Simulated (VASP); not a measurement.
# Sr2NiWO6 with r2SCAN: from relaxation to properties, part 7 of 7

Wanted: the relaxed cell of Sr2NiWO6 and its properties. The start is a cell from a database of measured crystal structures.

VASP 6.6.1, plane waves and PAW; the level of theory is named at each step.

Still holding for the runs below: The cell holds one magnetic atom, so no antiferromagnetic order fits into it. Experiment finds antiferromagnetic order in this phase (below 56 K, arxiv:2303.14370), so this ferromagnetic run describes another state. The valence top and the conduction bottom belong to opposite spins.

So far, gap on the k-mesh (eV): step 3 (relaxing cell and atoms (r2SCAN)) 2.18; step 6 (density of states (r2SCAN)) 2.21; step 7 (volume scan with r2SCAN) 2.13; step 8 (volume scan with r2SCAN (run 2)) 2.15.

## (12) Volume scan with r2SCAN (run 6)

Level of this step: r2SCAN, spin-polarised from a ferromagnetic start; plane waves and PAW (Sr_sv, Ni, W, O) (VASP).

File INCAR:

```
SYSTEM = Sr2NiWO6
PREC = Accurate
ENCUT = 520
EDIFF = 1E-06
NELM = 100
ISMEAR = 0
SIGMA = 0.05
LREAL = .FALSE.
ALGO = Normal
METAGGA = R2SCAN
LASPH = .TRUE.
NBANDS = 53
ISPIN = 2
MAGMOM = -0.002 -0.002 1.685 0.064 0.046 0.046 0.046 0.046 0.045 0.045
LMAXMIX = 4
LORBIT = 11
LWAVE = .FALSE.
LCHARG = .FALSE.
KPAR = 8
ISIF = 2
```

File POSCAR:

```
Sr2NiWO6
1.0
   -2.8115541057      2.8115567090      4.0265872771
    2.8115541057     -2.8115567090      4.0265872771
    2.8115567090      2.8115541057     -4.0265872771
Sr Ni W O
2 1 1 6
Direct
    0.7500000000      0.2500000000      0.5000000000
    0.2500000000      0.7500000000      0.5000000000
    0.0000000000      0.0000000000      0.0000000000
    0.5000000000      0.5000000000      0.0000000000
    0.2241369928      0.2914338586      0.5155708514
    0.2914338586      0.7758630072      0.0672968658
    0.7758630072      0.7085661414      0.4844291486
    0.7085661414      0.2241369928      0.9327031342
    0.2580131857      0.2580131857      0.0000000000
    0.7419868143      0.7419868143      0.0000000000
```

File KPOINTS:

```
Automatic mesh
0
Gamma
6 6 6
0 0 0
```

The projector-augmented-wave data sets are Sr_sv, Ni, W and O (PBE family, release 64).

The run is started by

```console
$ mpirun -np 8 vasp_std
```

The program printed:

```text
[... set-up lines as in an earlier step ...]
 entering main loop
       N       E                     dE             d eps       ncg     rms          rms(c)
DAV:   1     0.557000741076E+03    0.55700E+03   -0.35216E+04  7632   0.141E+03
DAV:   2    -0.110455103345E+03   -0.66746E+03   -0.61864E+03  8258   0.388E+02
DAV:   3    -0.187154474392E+03   -0.76699E+02   -0.74367E+02  9864   0.137E+02
DAV:   4    -0.190851048051E+03   -0.36966E+01   -0.36485E+01 12019   0.258E+01
[...]
DAV:  14    -0.155517982425E+03   -0.56254E-04   -0.11393E-04 10488   0.860E-02    0.379E-02
DAV:  15    -0.155517992343E+03   -0.99177E-05   -0.15382E-05 11590   0.346E-02    0.126E-02
DAV:  16    -0.155517991623E+03    0.71974E-06   -0.38255E-06  8478   0.209E-02
   1 F= -.15551799E+03 E0= -.15551799E+03  d E =-.186729E-11  mag=     2.0000
```

Run time: 5.9 min. Hardware: 8 MPI ranks of Intel Xeon Platinum 8259CL at 2.50GHz (Skylake/Cascade Lake), shared host; peak memory 4.8 GiB; 47 min of CPU time.

OUTCAR, selected parts (step 12):

```text
  Total       -5.5129915     -5.5129915     -5.7264530     -0.0000295      0.0000000      0.0000000
  in kB      -69.3757197    -69.3757197    -72.0619285     -0.0003707      0.0000000      0.0000000
  external PRESSURE =     -70.2711227 kB  Pullay stress =       0.0000000 kB

 POSITION                                       TOTAL-FORCE (eV/Angst)
 -----------------------------------------------------------------------------------
      0.00000      2.81156      2.01329        -0.000000     -0.000000      0.000000
      2.81156     -0.00000      2.01329        -0.000000     -0.000000      0.000000
      0.00000      0.00000      0.00000        -0.000000     -0.000000      0.000000
      0.00000      0.00000      4.02659        -0.000000     -0.000000      0.000000
      1.63877      1.26035      0.00000         0.330893      0.403784     -0.000000
      1.55121     -1.17279      4.02659        -0.403784      0.330893      0.000000
      1.17279      1.55121      4.02659        -0.330893     -0.403784     -0.000000
      1.26035      3.98435     -0.00000         0.403784     -0.330893      0.000000
      0.00000      0.00000      2.07783        -0.000000     -0.000000      0.522620
      0.00000      0.00000      5.97535        -0.000000     -0.000000     -0.522620
 -----------------------------------------------------------------------------------
    total drift:                                0.000000      0.000000      0.000000

  FREE ENERGIE OF THE ION-ELECTRON SYSTEM (eV)
  ---------------------------------------------------
  free  energy   TOTEN  =      -155.5179916233 eV

  energy  without entropy=     -155.5179916233  energy(sigma->0) =     -155.51799162

 magnetization (x)
# of ion       s       p       d       tot
------------------------------------------
    1       -0.000  -0.000  -0.001  -0.002
    2       -0.000  -0.000  -0.001  -0.002
    3        0.005   0.003   1.684   1.693
    4        0.012   0.022   0.028   0.062
    5        0.006   0.038   0.000   0.044
    6        0.006   0.038   0.000   0.044
    7        0.006   0.038   0.000   0.044
    8        0.006   0.038   0.000   0.044
    9        0.006   0.037   0.000   0.043
   10        0.006   0.037   0.000   0.043
--------------------------------------------------
tot          0.054   0.252   1.709   2.015

[... 1 part as in an earlier step ...]

[... 2 further parts left out ...]
[key lines of the parts left out:]
E-fermi :   3.4836
```

The pressure falls from -3.73 to -7.03 GPa.

The run ends at a pressure of -7.03 GPa, with forces up to 0.52 eV/Å.

## (13) Volume scan with r2SCAN (run 7)

A prediction first. A parabola through the 6 pressures of evenly scaled cells so far, P = -0.05 -195.4 t +455 t² GPa with t = ln(V/V₁) and V₁ the volume at scale 1, gives -9.89 GPa at t = +0.0583.

INCAR is that of step 12.

Changes to POSCAR since step 12:

```diff
@@ -2,5 +2,5 @@
 1.0
-   -2.8115541057      2.8115567090      4.0265872771
-    2.8115541057     -2.8115567090      4.0265872771
-    2.8115567090      2.8115541057     -4.0265872771
+   -2.8294625764      2.8294651963      4.0522350213
+    2.8294625764     -2.8294651963      4.0522350213
+    2.8294651963      2.8294625764     -4.0522350213
 Sr Ni W O
```

KPOINTS is that of step 12.

The run is started by

```console
$ mpirun -np 8 vasp_std
```

The program printed:

```text
[... set-up lines as in an earlier step ...]
 entering main loop
       N       E                     dE             d eps       ncg     rms          rms(c)
DAV:   1     0.552936156102E+03    0.55294E+03   -0.35069E+04  7632   0.140E+03
DAV:   2    -0.110712678985E+03   -0.66365E+03   -0.61475E+03  8277   0.385E+02
DAV:   3    -0.187050760582E+03   -0.76338E+02   -0.74031E+02  9692   0.137E+02
DAV:   4    -0.190901078689E+03   -0.38503E+01   -0.37943E+01 12051   0.262E+01
[...]
DAV:  14    -0.155390683136E+03   -0.73289E-04   -0.14074E-04 11133   0.936E-02    0.348E-02
DAV:  15    -0.155390692996E+03   -0.98600E-05   -0.21354E-05 11500   0.477E-02    0.131E-02
DAV:  16    -0.155390693735E+03   -0.73945E-06   -0.52614E-06  9290   0.186E-02
   1 F= -.15539069E+03 E0= -.15539069E+03  d E =-.329282E-17  mag=     2.0000
```

Elapsed: 5 min, on 8 MPI ranks; peak memory 4.8 GiB; 39 min of CPU time.

From OUTCAR (step 13):

```text
  Total       -7.9878232     -7.9878232     -8.2708879     -0.0000314      0.0000000     -0.0000000
  in kB      -98.6225212    -98.6225212   -102.1174092     -0.0003877      0.0000000     -0.0000000
  external PRESSURE =     -99.7874838 kB  Pullay stress =       0.0000000 kB

 POSITION                                       TOTAL-FORCE (eV/Angst)
 -----------------------------------------------------------------------------------
      0.00000      2.82946      2.02612         0.000000     -0.000000      0.000000
      2.82946     -0.00000      2.02612         0.000000     -0.000000      0.000000
      0.00000      0.00000      0.00000         0.000000     -0.000000      0.000000
      0.00000      0.00000      4.05224         0.000000     -0.000000      0.000000
      1.64920      1.26837      0.00000         0.476220      0.581787     -0.000000
      1.56109     -1.18026      4.05224        -0.581787      0.476220      0.000000
      1.18026      1.56109      4.05224        -0.476220     -0.581787      0.000000
      1.26838      4.00972      0.00000         0.581787     -0.476220     -0.000000
      0.00000      0.00000      2.09106         0.000000     -0.000000      0.754171
      0.00000      0.00000      6.01341         0.000000     -0.000000     -0.754171
 -----------------------------------------------------------------------------------
    total drift:                                0.000000      0.000000      0.000000

  FREE ENERGIE OF THE ION-ELECTRON SYSTEM (eV)
  ---------------------------------------------------
  free  energy   TOTEN  =      -155.3906937352 eV

  energy  without entropy=     -155.3906937352  energy(sigma->0) =     -155.39069374

 magnetization (x)
# of ion       s       p       d       tot
------------------------------------------
    1       -0.000  -0.000  -0.001  -0.002
    2       -0.000  -0.000  -0.001  -0.002
    3        0.006   0.004   1.688   1.697
    4        0.011   0.022   0.028   0.061
    5        0.006   0.038   0.000   0.044
    6        0.006   0.038   0.000   0.044
    7        0.006   0.038   0.000   0.044
    8        0.006   0.038   0.000   0.044
    9        0.006   0.036   0.000   0.042
   10        0.006   0.036   0.000   0.042
--------------------------------------------------
tot          0.053   0.248   1.713   2.014

[... 1 part as in an earlier step ...]

[... 2 further parts left out ...]
[key lines of the parts left out:]
E-fermi :   3.3274
```

The pressure falls from -7.03 to -9.98 GPa. The parabola predicted -9.89 GPa, +0.08 GPa off.

## (14) Comparing the runs

Times are for 8 MPI ranks of Intel Xeon Platinum 8259CL at 2.50GHz (Skylake/Cascade Lake), shared host. Results by setting:

```
no.  volume scale  energy above the lowest point (meV/atom)  pressure (GPa)  gap on the k-mesh (eV)     time  memory (GiB)
  1          0.94                                     30.82           13.79                   2.132  5.1 min           4.7
  2          0.96                                     13.37           8.670                   2.151    5 min           4.6
  3          0.98                                      3.35           4.076                   2.166  5.6 min           4.7
  4             1                                         0        -0.04000                   2.178  6.2 min           4.7
  5          1.02                                      2.61          -3.725                   2.187  6.1 min           4.8
  6          1.04                                     10.56          -7.027                   2.193  5.9 min           4.8
  7          1.06                                     23.29          -9.979                   2.196    5 min           4.8
```

## (15) Fit for r2SCAN

This step: Birch-Murnaghan fit, r2SCAN; plane waves and PAW (VASP 6.6.1).

Derived from the runs above.

This step gave:

```
pressure derivative of the bulk modulus : 4.528
r.m.s. error of the fit                 : 1.37e-6 eV/atom
minimum inside the sampled range        : yes
bulk modulus                            : 194.1 GPa
equilibrium volume of the fit           : 12.25 Å³/atom
```

The energy above the fitted minimum by volume:

```
volume (Å³/atom)  energy above the fitted minimum (eV/atom)
          11.508                                     0.0308
          11.752                                     0.0134
          11.997                                    0.00336
          12.242                                     5.6e-6
          12.487                                    0.00262
          12.732                                     0.0106
          12.977                                     0.0233
```

The fitted volume lies +0.09 % from the relaxed one. The atoms bear forces along the scan, since they were held; freeing them would lower the modulus.

## (16) Zone-centre phonons (r2SCAN)

This step: r2SCAN, spin-polarised from a ferromagnetic start; plane waves and PAW (Sr_sv, Ni, W, O) (VASP 6.6.1).

Zone-centre modes test whether the atoms sit at a minimum within this cell. IBRION = 6 takes the force constants from differences of forces between displaced cells, so the forces must be tight.

Changes to INCAR since step 13:

```diff
@@ -3,3 +3,3 @@
 ENCUT = 520
-EDIFF = 1E-06
+EDIFF = 1E-08
 NELM = 100
@@ -19,2 +19,6 @@
 KPAR = 8
+IBRION = 6
+NFREE = 2
+POTIM = 0.015
 ISIF = 2
+NSW = 1
```

Changes to POSCAR since step 13:

```diff
@@ -2,5 +2,5 @@
 1.0
-   -2.8294625764      2.8294651963      4.0522350213
-    2.8294625764     -2.8294651963      4.0522350213
-    2.8294651963      2.8294625764     -4.0522350213
+   -2.7750362826      2.7750388521      3.9742880162
+    2.7750362826     -2.7750388521      3.9742880162
+    2.7750388521      2.7750362826     -3.9742880162
 Sr Ni W O
```

KPOINTS is that of step 13.

The run is started by

```console
$ mpirun -np 8 vasp_std
```

The program printed:

```text
[... set-up lines as in an earlier step ...]
 entering main loop
       N       E                     dE             d eps       ncg     rms          rms(c)
[... 14 cycles as in an earlier step ...]
DAV:  15    -0.155623606222E+03   -0.70032E-05   -0.97591E-06 10891   0.245E-02    0.108E-02
DAV:  16    -0.155623604456E+03    0.17658E-05   -0.29611E-06 11449   0.189E-02    0.577E-03
DAV:  17    -0.155623604446E+03    0.10538E-07   -0.68660E-07 10576   0.461E-03    0.237E-03
DAV:  18    -0.155623604406E+03    0.40111E-07   -0.13104E-07 11702   0.270E-03    0.129E-03
DAV:  19    -0.155623604405E+03    0.27740E-09   -0.43454E-08  6475   0.132E-03
   1 F= -.15562360E+03 E0= -.15562360E+03  d E =-.124574E-13  mag=     2.0000
 Found    11 degrees of freedom:
 Finite differences POTIM= 0.01500 DOF=  11
[...]
N       E                     dE             d eps       ncg     rms          rms(c)
DAV:   1    -0.155620686060E+03    0.29183E-02   -0.23112E-01 23840   0.212E+00    0.335E-01
DAV:   2    -0.155623065496E+03   -0.23794E-02   -0.13342E-02 25993   0.496E-01    0.169E-01
DAV:   3    -0.155623040687E+03    0.24809E-04   -0.30811E-04 34744   0.665E-02    0.782E-02
DAV:   4    -0.155623042125E+03   -0.14376E-05   -0.37928E-05 29060   0.308E-02    0.133E-02
DAV:   5    -0.155623043195E+03   -0.10701E-05   -0.74293E-06 32182   0.109E-02    0.583E-03
DAV:   6    -0.155623043301E+03   -0.10593E-06   -0.68213E-07 33610   0.435E-03    0.343E-03
DAV:   7    -0.155623043417E+03   -0.11677E-06   -0.16505E-07 30514   0.222E-03    0.130E-03
DAV:   8    -0.155623043440E+03   -0.22424E-07   -0.31261E-08 22923   0.121E-03    0.521E-04
DAV:   9    -0.155623043446E+03   -0.62619E-08   -0.87257E-09 14707   0.477E-04
   2 F= -.15562304E+03 E0= -.15562304E+03  d E =-.124748E-13  mag=     2.0000
 Finite differences progress:
  Degree of freedom:   1/ 11
  Displacement:        1/  2
  Total:               1/ 22
[...]
N       E                     dE             d eps       ncg     rms          rms(c)
DAV:   1    -0.155615219917E+03    0.78235E-02   -0.51461E-01 23830   0.291E+00    0.653E-01
DAV:   2    -0.155623192265E+03   -0.79723E-02   -0.38059E-02 25482   0.823E-01    0.326E-01
DAV:   3    -0.155623026291E+03    0.16597E-03   -0.93177E-04 30909   0.128E-01    0.132E-01
DAV:   4    -0.155623039841E+03   -0.13550E-04   -0.26878E-04 31175   0.605E-02    0.206E-02
DAV:   5    -0.155623042235E+03   -0.23946E-05   -0.18945E-05 31244   0.206E-02    0.117E-02
DAV:   6    -0.155623042841E+03   -0.60596E-06   -0.24457E-06 32250   0.883E-03    0.685E-03
DAV:   7    -0.155623043269E+03   -0.42711E-06   -0.57173E-07 28492   0.415E-03    0.263E-03
 hard stop encountered!  aborting job ...
 -----------------------------------------------------------------------------
|                                                                             |
|           W    W    AA    RRRRR   N    N  II  N    N   GGGG   !!!           |
|           W    W   A  A   R    R  NN   N  II  NN   N  G    G  !!!           |
|           W    W  A    A  R    R  N N  N  II  N N  N  G       !!!           |
|           W WW W  AAAAAA  RRRRR   N  N N  II  N  N N  G  GGG   !            |
|           WW  WW  A    A  R   R   N   NN  II  N   NN  G    G                |
|           W    W  A    A  R    R  N    N  II  N    N   GGGG   !!!           |
|                                                                             |
|     The electronic self-consistency was not achieved in the given           |
|     number of steps (NELM). The forces and other quantities evaluated       |
|     might not be reliable so examine the results carefully. If you find     |
|     spurious results, we suggest increasing NELM, if you were close to      |
|     convergence or switching to a different ALGO or adjusting the           |
|     density mixing parameters otherwise.                                    |
|                                                                             |
 -----------------------------------------------------------------------------

 soft stop encountered!  aborting job ...
```

Run time: 19 min. Hardware: 8 MPI ranks.

The run was stopped at its time limit, by a STOPCAR file.

More ranks or a longer limit would be the way on.

## (17) What came out

```yaml
relaxed_volume: 12.24 Å³/atom
relaxed_conventional_cell_a_b_c: 5.550, 5.550, 7.949 Å
space_group_after_relaxing_within_0p02_a: I4/m (No. 87)
moment_of_the_cell_6x6x6_mesh: 2 μB
largest_site_moment_6x6x6_mesh: 1.69 μB on Ni3
band_gap: 2.18 eV, between opposite spins
gap_among_the_points_of_the_dos_mesh_alone_an_upper_bound: 2.21 eV
bulk_modulus_from_the_fit: 194 GPa
volume_from_the_fit: 12.3 Å³/atom
```

With r2SCAN, Sr2NiWO6 relaxes to 12.24 Å³/atom in space group I4/m, has a gap of 2.18 eV between states of opposite spin, keeps moments of up to 1.69 μB (6×6×6 mesh) and has a bulk modulus of 194 GPa at fixed shape and positions, an upper bound. Against the listed cell the volume lies +0.2 % (a -0.1 %, c +0.4 %). Not obtained: zone-centre phonons (r2SCAN), because the run hit its time limit. Bands along the symmetry lines (r2SCAN), spin up: On this path the gap is indirect, 2.63 eV, with the valence top at N and the conduction bottom at X. The least direct gap is 2.78 eV. Bands along the symmetry lines (r2SCAN), spin down: On this path the gap is indirect, 2.31 eV, with the valence top at X and the conduction bottom at Z. The least direct gap is 2.32 eV. Spin-orbit coupling is left out, and with elements this heavy it would split and shift bands near the edges, and it can change the kind of a small gap. Only the typed magnetic starts were tried, so the magnetic ground state may differ and with it the other results. Only ferromagnetic starts were used, while the crystal orders antiferromagnetically, so what depends on the order belongs to another state. No search among competing phases was made, and a listed structure need not be the one stable at ambient conditions. All values are for a static lattice at zero temperature.

[Lines on the potential files, build, host, timing and source positions are cut from VASP's logs without a mark.]

[Logs are printed without paths, hosts, clocks, repeated set-up lines and the standing remarks that a program may print on its own settings, such as how far it seeks lower states.]

[Hosts, paths, dates, database ids (printed as entryN), source tags and the programs' standing remarks are cut or masked in the printed files.]

[A measured line is paired with the nearest computed mode of its activity, which favours agreement.]

[In band tables of VASP the shares of atoms and orbitals are scaled to a sum of 1 inside the atoms' spheres.]
